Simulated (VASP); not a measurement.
# ZrBeB (P1) in VASP: single point with PBE

Aim: the single point of ZrBeB with PBE.

Everything below comes from runs of VASP 6.6.1. Logs are shortened: lines on timing, memory, paths and dates and some standing lists are left out, and cuts for length are marked.

## Step 1: The cell of the first run

The typed cell holds 3 atoms: a = 3.411 Å, b = 3.411 Å, c = 3.491 Å, α = 90.00°, β = 90.00°, γ = 120.00°.

The cell comes from a database or a generator and needn't be the stable form of this composition.

## Step 2: Single point, PBE (atom 3 moved 0.30 Å)

Input file INCAR:

```
SYSTEM = ZrBeB
  PREC = Accurate
  ENCUT = 520
  EDIFF = 1E-7
  ISMEAR = 0
  SIGMA = 0.15
  LREAL = .FALSE.
  LASPH = .TRUE.
  NELM = 100
  ALGO = Fast
  ISIF = 2
  LWAVE = .FALSE.
  LCHARG = .FALSE.
  GGA = PE
  NBANDS = 16
```

Input file KPOINTS:

```
regular mesh
0
G
  12 12 10
  0 0 0
```

Input file POSCAR:

```
ZrBeB
1.0
    3.4110969002      0.0000000000      0.0000000000
   -1.7055484501      2.9540965704      0.0000000000
    0.0000000000      0.0000000000      3.4909424899
Zr Be B
1 1 1
Direct
    0.0186991604      0.0138710110      0.0234662367
    0.3520324938      0.6805376777      0.5234662367
    0.6292683458      0.3055913113      0.4530675267
```

Potentials or basis: VASP PAW PBE potentials, release 64 (Zr_sv, Be, B).

Run with:

```
$ cat potpaw_PBE.64/Zr_sv/POTCAR potpaw_PBE.64/Be/POTCAR potpaw_PBE.64/B/POTCAR > POTCAR
$ mpirun -np 1 vasp_std > vasp.out
```

OUTCAR:

```text
SYSTEM = ZrBeB
   PREC = Accurate
   ENCUT = 520
   EDIFF = 1E-7
   ISMEAR = 0
   LREAL = .FALSE.
   LASPH = .TRUE.
   NELM = 100
   ISIF = 2
   GGA = PE

 ion  position               nearest neighbor table
   1  0.019  0.014  0.023-   3 2.35   3 2.52   3 2.58   2 2.63   2 2.63   2 2.63   2 2.63   2 2.63
                             2 2.63   3 2.69   3 2.84   3 2.89
   2  0.352  0.681  0.523-   3 1.87   3 1.95   3 2.15   1 2.63   1 2.63   1 2.63   1 2.63   1 2.63
                             1 2.63
   3  0.629  0.306  0.453-   2 1.87   2 1.95   2 2.15   1 2.35   1 2.52   1 2.58   1 2.69   1 2.84
                             1 2.89

  LATTYP: Found a hexagonal cell.
 ALAT       =     3.4110969002
 C/A-ratio  =     1.0234075994

  Lattice vectors:

 A1 = (   3.4110969002,   0.0000000000,   0.0000000000)
 A2 = (  -1.7055484501,   2.9540965704,   0.0000000000)
 A3 = (   0.0000000000,   0.0000000000,   3.4909424899)

Analysis of symmetry for initial positions (statically):
=====================================================================
 Subroutine PRICEL returns:
 Original cell was already a primitive cell.

 Routine SETGRP: Setting up the symmetry group for a
 hexagonal supercell.

 Subroutine GETGRP returns: Found  1 space group operations
 (whereof  1 operations were pure point group operations)
 out of a pool of 24 trial point group operations.

The static configuration has the point symmetry C_1 .

Analysis of symmetry for dynamics (positions and initial velocities):
=====================================================================
 Subroutine PRICEL returns:
 Original cell was already a primitive cell.

 Routine SETGRP: Setting up the symmetry group for a
 hexagonal supercell.

 Subroutine GETGRP returns: Found  1 space group operations
 (whereof  1 operations were pure point group operations)
 out of a pool of 24 trial point group operations.

The dynamic configuration has the point symmetry C_1 .

 Subroutine INISYM returns: Found  1 space group operations
 (whereof  1 operations are pure point group operations),
 and found     1 'primitive' translations

----------------------------------------------------------------------------------------

                                     Primitive cell

  volume of cell :      35.1772

  direct lattice vectors                    reciprocal lattice vectors
     3.411096900  0.000000000  0.000000000     0.293160830  0.169256484  0.000000000
    -1.705548450  2.954096570  0.000000000     0.000000000  0.338512969  0.000000000
     0.000000000  0.000000000  3.490942490     0.000000000  0.000000000  0.286455593

  length of vectors
     3.411096900  3.411096900  3.490942490     0.338512969  0.338512969  0.286455593

  position of ions in fractional coordinates (direct lattice)
     0.018699160  0.013871011  0.023466237
     0.352032494  0.680537678  0.523466237
     0.629268346  0.305591311  0.453067527

  ion indices of the primitive-cell ions
   primitive index   ion index
                 1           1
                 2           2
                 3           3

----------------------------------------------------------------------------------------

 KPOINTS: regular mesh

Automatic generation of k-mesh.
 Grid dimensions read from file:
 generate k-points for:   12   12   10

 Generating k-lattice:

  Cartesian coordinates                     Fractional coordinates (reciprocal lattice)
     0.024430069  0.014104707  0.000000000     0.083333333  0.000000000  0.000000000
     0.000000000  0.028209414  0.000000000     0.000000000  0.083333333  0.000000000
     0.000000000  0.000000000  0.028645559     0.000000000  0.000000000  0.100000000

  Length of vectors
     0.028209414  0.028209414  0.028645559

  Shift w.r.t. Gamma in fractional coordinates (k-lattice)
     0.000000000  0.000000000  0.000000000

 Subroutine IBZKPT returns following result:
 ===========================================

 Found    724 irreducible k-points:

 Following reciprocal coordinates:
            Coordinates               Weight
  0.000000  0.000000  0.000000      1.000000
  0.083333  0.000000  0.000000      2.000000
  0.000000  0.083333  0.000000      2.000000
 -0.083333  0.083333  0.000000      2.000000
  0.166667 -0.000000  0.000000      2.000000
  0.000000  0.166667  0.000000      2.000000
[... 16 lines left out ...]
  0.166667  0.083333  0.000000      2.000000
 -0.083333  0.250000  0.000000      2.000000
 [... further k-points ...]
   k-points           NKPTS =    724   k-points in BZ     NKDIM =    724   number of bands    NBANDS=     16
   number of dos      NEDOS =    301   number of ions     NIONS =      3
   total plane-waves  NPLWV =  21952
   dimension x,y,z NGX =    28 NGY =   28 NGZ =   28
   dimension x,y,z NGXF=    56 NGYF=   56 NGZF=   56
   ions per type =               1   1   1
   NGX,Y,Z   is equivalent  to a cutoff of  13.65, 13.65, 13.33 a.u.
   NGXF,Y,Z  is equivalent  to a cutoff of  27.29, 27.29, 26.67 a.u.
 SYSTEM =  ZrBeB
   PREC   = accura    normal or accurate (medium, high low for compatibility)
   ISTART =      0    job   : 0-new  1-cont  2-samecut
   ICHARG =      2    charge: 1-file 2-atom 10-const
   ISPIN  =      1    spin polarized calculation?
   LNONCOLLINEAR =      F non collinear calculations
   LSORBIT =      F    spin-orbit coupling
   LASPH  =      T    aspherical Exc in radial PAW
   ENCUT  =  520.0 eV  38.22 Ry    6.18 a.u.   6.34  6.34  6.49*2*pi/ulx,y,z
   NELM   =    100;   NELMIN=  2; NELMDL= -5     # of ELM steps
   EDIFF  = 0.1E-06   stopping-criterion for ELM
   LREAL  =      F    real-space projection
   EDIFFG = 0.1E-05   stopping-criterion for IOM
   NSW    =      0    number of steps for IOM
   IBRION =     -1    ionic relax: 0-MD 1-quasi-New 2-CG
   NFREE  =      0    steps in history (QN), initial steepest desc. (CG)
   ISIF   =      2    stress and relaxation
   ISYM   =      2    0-nonsym 1-usesym 2-fastsym
   POTIM  = 0.5000    time-step for ionic-motion
   TEBEG  =    0.0;   TEEND  =   0.0 temperature during run
   PSTRESS=    0.0 pullay stress
   NELECT =      17.0000    total number of electrons
   NUPDOWN=      -1.0000    fix difference up-down
   EMIN   =  10.00;   EMAX   =-10.00  energy-range for DOS
   EFERMI =   0.00;   METHOD = LEGACY
   ISMEAR =     0;   SIGMA  =   0.15  broadening in eV -4-tet -1-fermi 0-gaus
   EFERMI_NEDOS =   21; number of points for ismear=-14 and -15
   IALGO  =     68    algorithm
   IMIX   =      4    mixing-type and parameters
     AMIX     =   0.40;   BMIX     =  1.00
     AMIX_MAG =   1.60;   BMIX_MAG =  1.00
  volume/ion in A,a.u.               =      11.73        79.13
  Fermi-wavevector in a.u.,A,eV,Ry     =   1.284707  2.427744 22.456026  1.650471
  Thomas-Fermi vector in A             =   2.416884
   LORBIT       =      0    0 simple, 1 ext, 2 COOP (PROOUT), +10 PAW based schemes
   GGA     = PE    functional components
   LHFCALC =     F    Hartree Fock is set to
   AEXX    =    0.0000 exact exchange contribution
   IVDW    =     0    specifies the selected vdW correction
   LEPSILON=     F    determine dielectric tensor
   LRPA    =     F    only Hartree local field effects (RPA)
 non-spin polarized calculation
 RMM-DIIS sequential band-by-band and
 Gauss-broadening in eV      SIGMA  =   0.15
  energy-cutoff  :      520.00
  volume of cell :       35.18
 maximum number of plane-waves:       961
 NGX is ok and might be reduce to    28
   NGX = 13   NGY = 13   NGZ = 13

 number of electron      17.0000000 magnetization

 Free energy of the ion-electron system (eV)
  ---------------------------------------------------
  ext. energy  EPLUGINS =         0.00000000
  ---------------------------------------------------
  free energy    TOTEN  =       -20.49198206 eV

  energy without entropy =      -20.47961640  energy(sigma->0) =      -20.48579923

 E-fermi :   7.9298     XC(G=0): -11.5653

 val. band max:        7.9289395702   @ k =   0.4167  -0.0833   0.0000
 cond. band min:       7.9307932128   @ k =   0.0000   0.5000   0.0000
 fundamental gap:      0.0018536426
 Fermi energy:         7.9297661116

 k-point     1 :       0.0000    0.0000    0.0000
  band No.  band energies     occupation
      1     -39.8865      2.00000
      2     -17.9213      2.00000
      3     -17.7344      2.00000
      4     -17.7243      2.00000
      5      -1.2338      2.00000
      6       6.6155      2.00000
[... 8 lines left out ...]
     15      15.7272      0.00000
     16      15.8197      0.00000

 k-point     2 :       0.0833    0.0000    0.0000
  band No.  band energies     occupation
      1     -39.8834      2.00000
      2     -17.9163      2.00000
      3     -17.7593      2.00000
      4     -17.7405      2.00000
      5      -1.1127      2.00000
      6       6.6491      2.00000
[... 8 lines left out ...]
     15      16.1412      0.00000
     16      16.6926      0.00000

 k-point     3 :       0.0000    0.0833    0.0000
  band No.  band energies     occupation
      1     -39.8834      2.00000
      2     -17.9165      2.00000
      3     -17.7669      2.00000
      4     -17.7321      2.00000
      5      -1.1210      2.00000
      6       6.4194      2.00000
[... 8 lines left out ...]
     15      15.7541      0.00000
     16      16.4165      0.00000

 k-point     4 :      -0.0833    0.0833    0.0000
  band No.  band energies     occupation
      1     -39.8834      2.00000
      2     -17.9164      2.00000
      3     -17.7625      2.00000
      4     -17.7368      2.00000
      5      -1.1183      2.00000
      6       6.4769      2.00000
[... 8 lines left out ...]
     15      15.5046      0.00000
     16      16.5620      0.00000
[... 324 lines left out ...]
 k-point    22 :      -0.1667    0.0833    0.0000
  band No.  band energies     occupation
      1     -39.8775      2.00000
      2     -17.9074      2.00000
      3     -17.8181      2.00000
      4     -17.7571      2.00000
      5      -0.8805      2.00000
      6       6.3359      2.00000
[... 8 lines left out ...]
     15      16.4147      0.00000
     16      16.7810      0.00000

 k-point    23 :       0.1667    0.0833    0.0000
  band No.  band energies     occupation
      1     -39.8673      2.00000
      2     -17.9258      2.00000
      3     -17.8871      2.00000
      4     -17.7830      2.00000
      5      -0.4430      2.00000
      6       5.6417      2.00000
[... 8 lines left out ...]
     15      16.7158      0.00000
     16      17.9172      0.00000

 k-point    24 :      -0.0833    0.2500    0.0000
  band No.  band energies     occupation
      1     -39.8675      2.00000
      2     -17.9255      2.00000
      3     -17.8903      2.00000
      4     -17.7769      2.00000
      5      -0.4966      2.00000
      6       5.3464      2.00000
[... 8 lines left out ...]
     15      16.6461      0.00000
     16      17.4968      0.00000

 [... further k-points ...]

------------------------ aborting loop because EDIFF is reached ----------------------------------------

  FORCE on cell =-STRESS in cart. coord.  units (eV):
  Direction    XX          YY          ZZ          XY          YZ          ZX
  --------------------------------------------------------------------------------------
  -------------------------------------------------------------------------------------
  Total        0.5781787      1.1947881      0.5869194     -0.1663551      0.3245858      0.4725418
  in kB       26.3336624     54.4176831     26.7317641     -7.5767898     14.7835460     21.5223328
  external PRESSURE =      35.8277032 kB  Pullay stress =       0.0000000 kB

 VOLUME and BASIS-vectors are now :
 -----------------------------------------------------------------------------
  energy-cutoff  :      520.00
  volume of cell :       35.18
      direct lattice vectors                 reciprocal lattice vectors
     3.411096900  0.000000000  0.000000000     0.293160830  0.169256484  0.000000000
    -1.705548450  2.954096570  0.000000000     0.000000000  0.338512969  0.000000000
     0.000000000  0.000000000  3.490942490     0.000000000  0.000000000  0.286455593

 POSITION                                       TOTAL-FORCE (eV/Angst)
 -----------------------------------------------------------------------------------
      0.04013      0.04098      0.08192        -0.567310     -0.524264     -0.666196
      0.04013      2.01037      1.82739        -0.450559     -0.765329     -0.553328
      1.62529      0.90275      1.58163         1.017869      1.289593      1.219525
 -----------------------------------------------------------------------------------
    total drift:                                0.000299      0.000286      0.001398

  FREE ENERGIE OF THE ION-ELECTRON SYSTEM (eV)
  ---------------------------------------------------
  free  energy   TOTEN  =       -20.4919820559 eV

  energy  without entropy=      -20.4796164022  energy(sigma->0) =      -20.48579923
```

Run time: 6 min. Hardware: 1 thread of Intel Xeon 6975P-C (Granite Rapids), shared host; peak memory 0.52 GiB.

What came out:

```yaml
Free_energy: -20.4920 eV
Pressure: 3.6 GPa
Largest_force: 2.046 eV/Å
Band_gap_on_the_k_mesh: none (metal or under the smearing width)
```

Forces on the atoms (eV/Å):
```
Zr  -0.567 -0.524 -0.666
Be  -0.451 -0.765 -0.553
B    1.018  1.290  1.220
```

Stress tensor (GPa, compression positive):
```
 2.63 -0.76  2.15
-0.76  5.44  1.48
 2.15  1.48  2.67
```

Caveat: forces of over 1 eV/Å show positions far from the minimum, so gaps and moduli don't describe the material at rest.
